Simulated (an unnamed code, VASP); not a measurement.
# TiS2 in two plane-wave programs, part 2 of 2

Aim: how closely do two programs agree when they are given the same cell, functional and k mesh? Of the first pair: The structure shown is the start of the unnamed-code relaxation below; VASP solves that cell, so the two are compared at the walk's first step.

VASP 6.6.1 and the unnamed code.

So far. Step 3 (VASP: single point, PBEsol with D3(BJ), start cell …): The run ends at a pressure of -3.25 GPa, with forces up to 0.20 eV/Å.

### 6. VASP: single point, PBEsol with D3(BJ), cell relaxed in part, pair 2

Level of this step: PBEsol with D3(BJ), no spin polarisation; plane waves and PAW (S, Ti_sv) (VASP).

The same cell, functional, mesh and smearing now go to VASP, with its own data sets.

INCAR

```
SYSTEM = TiS2
PREC = Accurate
ENCUT = 500
EDIFF = 1E-06
NELM = 120
ISMEAR = 1
SIGMA = 0.2
LREAL = .FALSE.
ALGO = Normal
GGA = PS
IVDW = 12
NBANDS = 18
LASPH = .TRUE.
LORBIT = 11
LWAVE = .FALSE.
LCHARG = .FALSE.
ISIF = 2
GGA_COMPAT = .FALSE.
KPAR = 2
```

POSCAR

```
TiS2
1.0
    3.3277124093      0.0000000000      0.0000000000
   -1.6638562046      2.8818834829      0.0000000000
    0.0000000000      0.0000000000      5.4569808674
S Ti
2 1
Direct
    0.3333333333      0.6666666667      0.2619318992
    0.6666666667      0.3333333333      0.7380681008
    0.0000000000      0.0000000000      0.0000000000
```

KPOINTS

```
Automatic mesh
0
Gamma
15 15 8
0 0 0
```

Potentials, in the order of the species: S and Ti_sv (PBE family, release 64).

Command:

```sh
$ mpirun -np 2 vasp_std
```

Numbers of over 12 decimals in the logs are rounded to 6 here.

Log:

```text
[banner, memory and clock lines left out]
running    2 mpi-ranks, on    1 nodes
[...]
[... a notice as in an earlier step ...]

 LDA part: xc-table for (Slater+PW92), standard interpolation
 POSCAR, INCAR and KPOINTS ok, starting setup
[...]
entering main loop
       N       E                     dE             d eps       ncg     rms          rms(c)
DAV:   1     0.203527649388E+03    0.20353E+03   -0.11576E+04  6912   0.133E+03
DAV:   2    -0.392760613865E+01   -0.20746E+03   -0.20165E+03  7302   0.349E+02
DAV:   3    -0.237646755211E+02   -0.19837E+02   -0.19373E+02  9868   0.101E+02
DAV:   4    -0.245108856540E+02   -0.74621E+00   -0.74488E+00  9148   0.185E+01
[...]
DAV:  13    -0.211242101611E+02    0.38230E-04   -0.30575E-04  8534   0.134E-01    0.334E-02
DAV:  14    -0.211242045153E+02    0.56458E-05   -0.37118E-05  7882   0.373E-02    0.769E-03
DAV:  15    -0.211242043458E+02    0.16946E-06   -0.13833E-06  5268   0.871E-03
   1 F= -.22219556E+02 E0= -.22220205E+02  d E =0.194711E-02
```

Hardware: 2 MPI ranks of Intel Xeon Platinum 8375C at 2.90GHz (Ice Lake), shared host.

From OUTCAR (step 6):

```text
 Edisp (eV)   -1.09535

  Total      -0.62126    -0.62126    -0.58691    -0.00000    -0.00000    -0.00000
  in kB     -19.02005   -19.02005   -17.96845    -0.00000    -0.00000    -0.00000
  external pressure =      -18.67 kB  Pullay stress =        0.00 kB

 POSITION                                       TOTAL-FORCE (eV/Angst)
 -----------------------------------------------------------------------------------
     -0.00000      1.92126      1.42936         0.000000      0.000000      0.009292
      1.66386      0.96063      4.02762        -0.000000     -0.000000     -0.009292
      0.00000      0.00000      0.00000        -0.000000      0.000000     -0.000000
 -----------------------------------------------------------------------------------
    total drift:                               -0.000000      0.000000      0.000000

  FREE ENERGIE OF THE ION-ELECTRON SYSTEM (eV)
  ---------------------------------------------------
  free  energy   TOTEN  =       -22.2195559215 eV

  energy  without entropy=      -22.2215030276  energy(sigma->0) =      -22.22020496

[... 1 part as in an earlier step ...]

[... 2 further parts left out ...]
[key lines of the parts left out:]
E-fermi :   6.4085
```

The run ends at a pressure of -1.87 GPa, with forces up to 0.0093 eV/Å.

### 7. Differences

What differs besides the data sets and the points named for the pairs above, as far as they apply: the cutoff is 420 eV in the unnamed code and 500 eV in VASP; the unnamed code's pressure holds a Pulay correction, VASP's none. Total energies have different zeros and are not compared.

Both answers:

```
      quantity  unnamed  VASP  difference
pressure (GPa)   -1.90  -1.87       -0.03
```

The largest component of a force difference here is 9 meV/Å.

### 8. The unnamed code: relaxation, PBEsol with D3(BJ)

The two programs are compared at the cell with which this relaxation starts, whose forces are those of its first step. The cell compared in this pair holds 53.34 Å³, against 52.33 Å³ for the pair before.

The structure compared here is the start of the unnamed-code relaxation; VASP solves that cell, so the two are compared at the walk's first step.

input.yaml

```yaml
crystal:
  lattice:
    - [3.3489086011, 0.0, 0.0]
    - [-1.6744543005, 2.9002399236, 0.0]
    - [0.0, 0.0, 5.4917396444]
  atoms:
    - { symbol: S, position: [0.3333333333, 0.6666666667, 0.2619318992] }
    - { symbol: S, position: [0.6666666667, 0.3333333333, 0.7380681008] }
    - { symbol: Ti, position: [0.0, 0.0, 0.0] }
kpoints:
  mp_grid: { grid: [15, 15, 8] }
hamiltonian:
  xc: pbesol
  dispersion: d3bj
  pseudopotentials: { kind: paw, paw: { folder: soft_1 }, xc_functional: pbe }
scf:
  occupations: { method: methfessel_paxton, width: 0.2 }
output:
  forces: true
  stress: true
  eigenvalues: true
relax:
  adjacent_minimum: "off"
  f_tol: 0.001
  max_steps: 60
  cell: { stress_tol: 0.01, fix: [volume] }
```

Command:

```sh
$ dft run input.yaml --threads 4 --pin off --max-ram 10240MiB --backend cpu --events-out ev --progress --plain --runs-dir out
```

Log:

```text
[...]
Crystal: 3 atoms, lattice volume = 53.339 Å³
Basis set: ecut = 420 eV, 1063 PW (Γ), exchange–correlation on 48×48×80 points (8 copies of the dense FFT grid, shifted against one another)
Bands: 16, of which v1, the nominal top of the filled ones, is band 12 counted from 1 (11 counted from 0)
Symmetry: 12 space group operations
[...]
k-points: 192 of 1800
[...]
--- Relaxed structure (4 steps of the walk, 4 accepted, 1 SCFs on fresh bases) ---
[...]
cell:  # Å, volume = 53.3393 Å³
    - [3.339934, -2.8790180822642317e-11, -5.76834775254286e-19]
    - [-1.669967, 2.892467, 2.88417387627146e-19]
    - [-9.459279964941466e-19, 0, 5.521294]
  atoms:
    - { symbol: S, position: [0.333333, 0.666667, 0.258434] }
    - { symbol: S, position: [0.666667, 0.333333, 0.741566] }
    - { symbol: Ti, position: [0, 0, 4.211715748386403e-19] }
[key lines of the parts left out:]
SCF converged after 5 iterations
Free energy (F): -4248.819106 eV
Fermi energy:    8.699230 eV
P = ⅓ Tr σ = -2.5895 GPa (-25.895 kbar)
```

It took 12 s on 4 threads of Arm Neoverse V1, shared host; peak memory 0.46 GiB.

### 9. VASP: single point, PBEsol with D3(BJ), start cell, pair 3

The same cell, functional, mesh and smearing now go to VASP, with its own data sets.

INCAR: that of step 6 with these lines changed.

```diff
@@ -2,3 +2,3 @@
 PREC = Accurate
-ENCUT = 500
+ENCUT = 400
 EDIFF = 1E-06
```

POSCAR

```
TiS2
1.0
    3.3489090000      0.0000000000      0.0000000000
   -1.6744540000      2.9002400000      0.0000000000
    0.0000000000      0.0000000000      5.4917400000
S Ti
2 1
Direct
    0.3333331763      0.6666665517      0.2619319196
    0.6666665251      0.3333334483      0.7380680804
    0.0000000000      0.0000000000      0.0000000000
```

KPOINTS is that of step 6.

Command:

```sh
$ mpirun -np 2 vasp_std
```

Log:

```text
[... set-up lines as in an earlier step ...]
 entering main loop
       N       E                     dE             d eps       ncg     rms          rms(c)
DAV:   1     0.183828887088E+03    0.18383E+03   -0.10206E+04  6922   0.113E+03
DAV:   2    -0.712092884493E+01   -0.19095E+03   -0.18590E+03  7466   0.318E+02
DAV:   3    -0.240514681795E+02   -0.16931E+02   -0.16491E+02  9718   0.932E+01
DAV:   4    -0.246223918298E+02   -0.57092E+00   -0.57008E+00  9118   0.160E+01
[...]
DAV:  13    -0.211235637759E+02    0.17545E-04   -0.22202E-04  8412   0.106E-01    0.394E-02
DAV:  14    -0.211235548765E+02    0.88994E-05   -0.43586E-05  8148   0.383E-02    0.756E-03
DAV:  15    -0.211235546426E+02    0.23389E-06   -0.14245E-06  4842   0.862E-03
   1 F= -.22197509E+02 E0= -.22198196E+02  d E =0.206327E-02
```

Parts of OUTCAR (step 9):

```text
 Edisp (eV)   -1.07395

  Total      -1.32480    -1.32480    -1.31905    -0.00000     0.00000     0.00000
  in kB     -39.79351   -39.79351   -39.62094    -0.00001     0.00000     0.00000
  external pressure =      -39.74 kB  Pullay stress =        0.00 kB

 POSITION                                       TOTAL-FORCE (eV/Angst)
 -----------------------------------------------------------------------------------
     -0.00000      1.93349      1.43846        -0.000000      0.000000     -0.197026
      1.67445      0.96675      4.05328         0.000000      0.000000      0.197026
      0.00000      0.00000      0.00000         0.000000      0.000000      0.000000
 -----------------------------------------------------------------------------------
    total drift:                                0.000487     -0.000000     -0.000000

  FREE ENERGIE OF THE ION-ELECTRON SYSTEM (eV)
  ---------------------------------------------------
  free  energy   TOTEN  =       -22.1975085266 eV

  energy  without entropy=      -22.1995717975  energy(sigma->0) =      -22.19819628

[... 1 part as in an earlier step ...]

[... 2 further parts left out ...]
[key lines of the parts left out:]
E-fermi :   6.1883
```

The run ends at a pressure of -3.97 GPa, with forces up to 0.20 eV/Å.

### 10. Comparison

Forces (eV/Å; atoms numbered as in POSCAR):

```csv
atom,"unnamed code x, y, z","VASP x, y, z"
S1,"0.000, 0.000, -0.216","0.000, 0.000, -0.197"
S2,"0.000, 0.000, 0.216","0.000, 0.000, 0.197"
Ti3,"0.000, 0.000, 0.000","0.000, 0.000, 0.000"
```

The forces differ by 9.0 meV/Å r.m.s., which is 9.7 % of the r.m.s. force of 0.093 eV/Å (both taken over all components).

### 11. Outcome

```yaml
r_m_s_force_difference_single_point_pbesol_with_d3_bj_start_cell_pair_1: 8.6 meV/Å
difference_in_pressure_single_point_pbesol_with_d3_bj_cell_relaxed_in_part_pair_2: -0.033 GPa
r_m_s_force_difference_single_point_pbesol_with_d3_bj_start_cell_pair_3: 9.0 meV/Å
```

What this shows: The r.m.s. force difference is 9.0 meV/Å (single point, PBEsol with D3(BJ), start cell, pair 3), within the 12 meV/Å picked in this series as the mark of a large difference. Such differences can come from data sets, numerical settings and the points named under the comparisons, not from the functional's error against experiment.

[Lines on the potential files, build, host, timing and source positions are cut from VASP's logs without a mark.]

[Logs are printed without paths, hosts, clocks, repeated set-up lines and the standing remarks that a program may print on its own settings, such as how far it seeks lower states.]

[Hosts, paths, dates, database ids (printed as entryN), source tags and the programs' standing remarks are cut or masked in the printed files.]

[VASP runs that did not converge can be left out without a line of their own.]
